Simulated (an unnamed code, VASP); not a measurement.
# CdCu2SnS4 in two plane-wave programs, part 2 of 2

Wanted: the spread between two codes on one cell, functional and k mesh. The two relaxations start from unlike cells of this crystal (the structure described is the unnamed code's start), so only their ends are compared.

VASP 6.6.1 and the unnamed code.

So far: The structure; VASP: relaxation of cell and atoms, r2SCAN.

### Step 3. The unnamed code: relaxation of cell and atoms, r2SCAN

Level of this step: the unnamed code beside VASP: Kohn-Sham DFT, plane waves, r2SCAN (unnamed code).

The unnamed code runs on its default PAW (the set named soft_2) files.

Its own start cell and the same functional, mesh and smearing now go to the unnamed code, which takes its cutoff from its data sets.

Contents of input.yaml:

```yaml
crystal:
  lattice:
    - [-2.809154, 2.809154, 5.493366]
    - [2.809154, -2.809154, 5.493366]
    - [2.809154, 2.809154, -5.493366]
  atoms:
    - { symbol: Sn, position: [0.5, 0.5, 0.0] }
    - { symbol: Cd, position: [0.0, 0.0, 0.0] }
    - { symbol: Cu, position: [0.25, 0.75, 0.5] }
    - { symbol: Cu, position: [0.75, 0.25, 0.5] }
    - { symbol: S, position: [0.11818, 0.11818, 0.516786] }
    - { symbol: S, position: [0.601394, 0.601394, 0.483214] }
    - { symbol: S, position: [0.88182, 0.398606, 0.0] }
    - { symbol: S, position: [0.398606, 0.88182, 0.0] }
kpoints:
  mp_grid: { grid: [5, 5, 5] }
scf:
  occupations: { method: fermi_dirac, width: 0.05 }
hamiltonian:
  xc: r2scan
relax:
  f_tol: 0.01
  max_steps: 90
  cell: {}
output:
  forces: true
```

On the command line:

```console
dft run input.yaml --threads 4 --pin off --max-ram 24576MiB --backend cpu --events-out ev --progress --plain --runs-dir out
```

Numbers of over 12 decimals in the logs are rounded to 6 here.

The program printed:

```text
Engine: dft, aarch64-unknown-linux-gnu
Pseudopotentials: kind: paw
Pseudopotential: Sn, paw, valence charge 14, recommended cutoff 500 eV (meta_gga), Sn.paw
Pseudopotential: Cd, paw, valence charge 20, recommended cutoff 500 eV (meta_gga), Cd.paw
Pseudopotential: Cu, paw, valence charge 19, recommended cutoff 500 eV (meta_gga), Cu.paw
Pseudopotential: S, paw, valence charge 6, recommended cutoff 500 eV (meta_gga), S.paw
Functional definition: r2SCAN
  parameter k0 = 0.174
  parameter k1 = 0.065
  parameter a1 = 4.9479
  exchange = r2scan_x(k0 = k0, k1 = k1, a1 = a1)
  correlation = r2scan_c
Crystal: 8 atoms, lattice volume = 173.400 Å³
Basis set: ecut = 500 eV, 4413 PW (Γ), exchange–correlation on 200×200×200 points (64 copies of the dense FFT grid, shifted against one another)
Bands: 58, of which v1, the nominal top of the filled ones, is band 48 counted from 1 (47 counted from 0)
Symmetry: 8 space group operations
Space group: I-42m (ITA 121), of the structure as read, at distance tolerance 5.6e-5 Å
k-points: 18 of 125 (time reversal used)
Non-local potential: Sn, projectors of the file, l = 0: 2, l = 1: 2, l = 2: 2, l = 3: 2
Non-local potential: Cd, projectors of the file, l = 0: 3, l = 1: 2, l = 2: 2, l = 3: 1
Non-local potential: Cu, projectors of the file, l = 0: 3, l = 1: 2, l = 2: 3, l = 3: 1
Non-local potential: S, projectors of the file, l = 0: 2, l = 1: 2, l = 2: 2
PAW form: soft (Blöchl's): semilocal exchange-correlation on the pseudo side does not see the compensation charge
PAW frozen core: Sn, regenerated for the run's functional (the file was generated under x = pbe(κ = 0.804, μ = 0.219515), c = pbe(β = 0.066725))
PAW frozen core: Cd, regenerated for the run's functional (the file was generated under x = pbe(κ = 0.804, μ = 0.219515), c = pbe(β = 0.066725))
PAW frozen core: Cu, regenerated for the run's functional (the file was generated under x = pbe(κ = 0.804, μ = 0.219515), c = pbe(β = 0.066725))
PAW frozen core: S, regenerated for the run's functional (the file was generated under x = pbe(κ = 0.804, μ = 0.219515), c = pbe(β = 0.066725))
PAW one-centre angular grid: Sn, 590 points (default); XC on 249 of its mesh's 2787 points in the sphere
PAW one-centre angular grid: Cd, 590 points (default); XC on 160 Gauss nodes
PAW one-centre angular grid: Cu, 590 points (default); XC on 160 Gauss nodes
PAW one-centre angular grid: S, 302 points (default); XC on 160 Gauss nodes
Initial density: superposition of atomic densities (neutral atoms: chi_scale 0, normalization atom), corrected by the library's trained network
Initial wavefunctions: pseudopotential atomic-orbital guess
Functional: x = r2scan, c = r2scan; τ floored in thin density (d = 2e-4 eV/Å³)
SCF iter   1: F=—  HF=-31196.823171 eV  |F-HF|=—  |Δ(HF+E_count)|=         —  Δρ=2.33e-2  dr2=6.44e-1  dr2_τ=3.29e-2  ethr=1.77e-3  ⟨swp⟩=6.9  Hψ=4322  notcnv=0  defer=6
preconditioner: auto → Resta (q_TF=auto, 2.472 Å⁻¹)  ε∞=4.8  [insulator: Δε(μ)=0.455 eV  Ē_g=12.203 eV  σ=0.050 eV  W_gap=0.98  n_scr=36 (ndim 8)  ℏωp=23.9 eV  f_vac=0.070  D(μ)=0.01/eV (n_scr^D=0)  ε∞_Penn≈4.8]
SCF iter   2: F=—  HF=-31196.878086 eV  |F-HF|=—  |Δ(HF+E_count)|=   5.49e-2  Δρ=2.09e-2  dr2=4.65e-1  dr2_τ=4.77e-3  ethr=6.70e-4  ⟨swp⟩=2.3  Hψ=2190  notcnv=0  defer=71
SCF iter   3: F=—  HF=-31196.766382 eV  |F-HF|=—  |Δ(HF+E_count)|=   1.12e-1  Δρ=5.53e-3  dr2=3.91e-2  dr2_τ=5.47e-4  ethr=4.85e-4  ⟨swp⟩=2.0  Hψ=1424  notcnv=0  defer=74
SCF iter   4: F=—  HF=-31196.761539 eV  |F-HF|=—  |Δ(HF+E_count)|=   4.84e-3  Δρ=1.68e-3  dr2=3.25e-3  dr2_τ=2.84e-5  ethr=4.08e-5  ⟨swp⟩=2.0  Hψ=1515  notcnv=0  defer=58
automatic band count: iteration 4 solves 57 bands in place of 58: the levels show a gap, and the empty bands left out lie too high to hold charge; the band table lists the bands solved (type scf.n_extra_bands for more)
SCF iter   5: F=—  HF=-31196.761567 eV  |F-HF|=—  |Δ(HF+E_count)|=   2.76e-5  Δρ=5.01e-4  dr2=3.24e-4  dr2_τ=8.82e-6  ethr=3.38e-6  ⟨swp⟩=2.0  Hψ=1221  notcnv=0  defer=40
automatic band count: iteration 5 solves 56 bands in place of 57: the levels show a gap, and the empty bands left out lie too high to hold charge; the band table lists the bands solved (type scf.n_extra_bands for more)
SCF iter   6: F=—  HF=-31196.761606 eV  |F-HF|=—  |Δ(HF+E_count)|=   3.92e-5  Δρ=3.06e-4  dr2=1.29e-4  dr2_τ=5.95e-7  ethr=3.38e-7  ⟨swp⟩=2.0  Hψ=1362  notcnv=0  defer=40
SCF iter   7: F=—  HF=-31196.761608 eV  |F-HF|=—  |Δ(HF+E_count)|=   1.76e-6  Δρ=1.50e-4  dr2=3.20e-5  dr2_τ=2.21e-7  ethr=1.34e-7  ⟨swp⟩=1.0  Hψ=967  notcnv=0  defer=40
SCF iter   8: F=—  HF=-31196.761579 eV  |F-HF|=—  |Δ(HF+E_count)|=   2.81e-5  Δρ=1.76e-5  dr2=5.31e-7  dr2_τ=1.30e-8  ethr=3.33e-8  ⟨swp⟩=2.0  Hψ=1217  notcnv=0  defer=40
[...]
SCF iter   9: F=-31196.782448 eV  HF=-31196.782448 eV  |F-HF|=1.88e-7  |Δ(HF+E_count)|=   9.72e-8  Δρ=1.63e-5  dr2=3.95e-7  dr2_τ=6.75e-9  ethr=8.33e-10  ⟨swp⟩=4.0  Hψ=3033  notcnv=0
SCF 2 converged in 9 iterations: F = -31196.782448 eV  dr2 = 3.95e-7
relax step   2: F+E_penalty+E_count = -31196.78244827 eV  Δ(F+E_penalty+E_count) = -2.087e-2 eV  max|allowed force component| = 7.549e-2 eV/Å  Δτ_max = 0.0136 Å  P = -0.116 GPa  Ω = 169.966 Å³  energy of the carried Pulay correction = +9.155e-4 eV  (9 SCF iters, dr2 threshold 8.00e-7 eV, accepted)
[...]
relax step   3: F+E_penalty+E_count = -31196.78383123 eV  Δ(F+E_penalty+E_count) = -1.383e-3 eV  max|allowed force component| = 1.368e-2 eV/Å  Δτ_max = 0.0063 Å  P = -0.037 GPa  Ω = 169.681 Å³  energy of the carried Pulay correction = +9.925e-4 eV  (6 SCF iters, dr2 threshold 3.56e-7 eV, accepted)
[...]
relax step   4: F+E_penalty+E_count = -31196.78391819 eV  Δ(F+E_penalty+E_count) = -8.696e-5 eV  max|allowed force component| = 5.863e-5 eV/Å  Δτ_max = 0.0015 Å  P = +0.001 GPa  Ω = 169.564 Å³  energy of the carried Pulay correction = +1.024e-3 eV  (6 SCF iters, dr2 threshold 1.17e-8 eV, accepted)
[...]
relax step   5: F+E_penalty+E_count = -31196.78297080 eV  Δ(F+E_penalty+E_count) = +9.474e-4 eV  max|allowed force component| = 6.086e-5 eV/Å  Δτ_max = 0.0000 Å  P = -0.005 GPa  Ω = 169.564 Å³  stress off target by 8.89e-3 GPa  SCF on the basis re-selected at this cell (its energy is not comparable with the rows above)  (6 SCF iters)
basis re-selected at this cell: Δ(F+E_penalty+E_count) = +9.474e-4 eV, ΔP = -0.005 GPa vs the last step (what re-selecting the basis moved, of the pressure what is left beyond the Pulay correction that the steps carried, after the strain that the cell walked since its last selection, with what the two solves' SCF thresholds leave and, on support functions, any second-order correction that the steps lacked; it is no m [...]
SCF converged after 6 iterations
Free energy (F): -31196.782971 eV
Harris-Foulkes:  -31196.782971 eV  (|F-HF|=2.18e-11)
Internal energy: -31196.782279 eV  (E = F + TS)
E sigma→0 (E₀):  -31196.782625 eV
Entropy (-TS):   -0.000692 eV (-0.087 meV/atom)
Fermi energy:    8.452776 eV
--- Per-component energies (eV) ---
  E_band       = -1695.375494
  E_kinetic    = 1718.439544
  E_local      = -16834.572621  (includes V_loc(G=0)·N_el)
  E_nonlocal   = 925.629712
  E_hartree    = 7685.764175
  E_xc         = -1073.369685
  E_vxc        = -971.464167  (∫ρ·V_xc dr)
  E_paw        = -14079.980140  (= ΣΔE_a)
  E_vpaw       = -1963.683255  (= ΣTr[D̂ρ^β])
  E_aug_tail   = 0.000292  (compensation charges beyond the density's cutoff)
  E_vtau       = 58.746918  (kinetic-family band-sum trace: ∫τ·v_τ [+ j·A + Jᵃ·Aᵃ] dr)
  E_ewald      = -9537.822823
  E_core_change = -0.870734  (= ΣΔE_core)
  E_smearing   = -0.000692  (= −TS)
  E_closure    = -0.000000  (closes the sum)
  Σ components = -31196.782971   (vs F -31196.782971, Δ=0.00e0)
--- Forces (eV/Å), atoms counted from 1 ---
  atom   1  Sn    -0.00000000    -0.00000000    -0.00000000
  atom   2  Cd    -0.00000000     0.00000000     0.00000000
  atom   3  Cu    -0.00000000     0.00000000     0.00000000
  atom   4  Cu    -0.00000000    -0.00000000    -0.00000000
  atom   5  S     -0.00004732    -0.00004732    -0.00006086
  atom   6  S      0.00004732     0.00004732    -0.00006086
  atom   7  S     -0.00004732     0.00004732     0.00006086
  atom   8  S      0.00004732    -0.00004732     0.00006086
  max |Σ_I F_I| component: 3.34e-17 eV/Å
--- Stress (GPa, compression-positive) ---
       -0.002514       0.000000       0.000000
        0.000000      -0.002514       0.000000
        0.000000       0.000000      -0.008892
  P = ⅓ Tr σ = -0.0046 GPa (-0.046 kbar)
--- Relaxed structure (4 steps of the walk, 4 accepted, 1 SCFs on fresh bases) ---
  F+E_penalty+E_count = -31196.78297080 eV   max|allowed force component| = 6.086e-5 eV/Å   (the final SCF, on the basis selected at the relaxed cell)
  cell:  # Å, volume = 169.5644 Å³
    - [-2.790988, 2.790988, 5.442006]
    - [2.790988, -2.790988, 5.442006]
    - [2.790988, 2.790988, -5.442006]
  atoms:
    - { symbol: Sn, position: [0.5, 0.5, 0] }
    - { symbol: Cd, position: [0, 0, 0] }
    - { symbol: Cu, position: [0.250000, 0.750000, 0.500000] }
    - { symbol: Cu, position: [0.750000, 0.250000, 0.500000] }
    - { symbol: S, position: [0.118758, 0.118758, 0.516872] }
    - { symbol: S, position: [0.601886, 0.601886, 0.483128] }
    - { symbol: S, position: [0.881242, 0.398114, 0.0] }
    - { symbol: S, position: [0.398114, 0.881242, 0.0] }
```

The job ended after 48 s (4 threads of Arm Neoverse V1, shared host; peak memory 1.1 GiB).

### Step 4. Side by side

Known differences besides the potentials themselves: VASP keeps PBE cores, the unnamed code makes them for the functional; the data sets hold 96 valence electrons in the unnamed code (on its default PAW (the set named soft_2) files) and 72 in VASP; the cutoff is 500 eV in the unnamed code and 660 eV in VASP; the unnamed code adds a Pulay correction to the stress that steers its cell, VASP none. Total energies have different zeros and are not compared.

Both answers:

| quantity | unnamed code | VASP | difference |
| --- | --- | --- | --- |
| volume (Å³) | 169.56 | 169.74 | -0.10 % |
| edge a after relaxation, in the typed setting (Å) | 6.723 | 6.725 | -0.03 % |

### Step 5. Results

```json
{
 "difference in volume (relaxation of cell and atoms, r2SCAN)": "-0.10 %"
}
```

**Reading.** The difference in volume is -0.10 % (relaxation of cell and atoms, r2SCAN), within the 1.2 % picked in this series as the mark of a large difference, as far as the stopping tolerances let one tell. The data sets hold unlike numbers of valence electrons (96 in the unnamed code and 72 in VASP), so part of the differences may come from the potentials. 1 further pair of this series is not shown here. How closely two codes agree says nothing of how well the functional describes the real material.

[Lines on the potential files, build, host, timing and source positions are cut from VASP's logs without a mark.]

[Logs are printed without paths, hosts, clocks, repeated set-up lines and the standing remarks that a program may print on its own settings, such as how far it seeks lower states.]

[Hosts, paths, dates, database ids (printed as entryN), source tags and the programs' standing remarks are cut or masked in the printed files.]

[VASP runs that did not converge can be left out without a line of their own.]
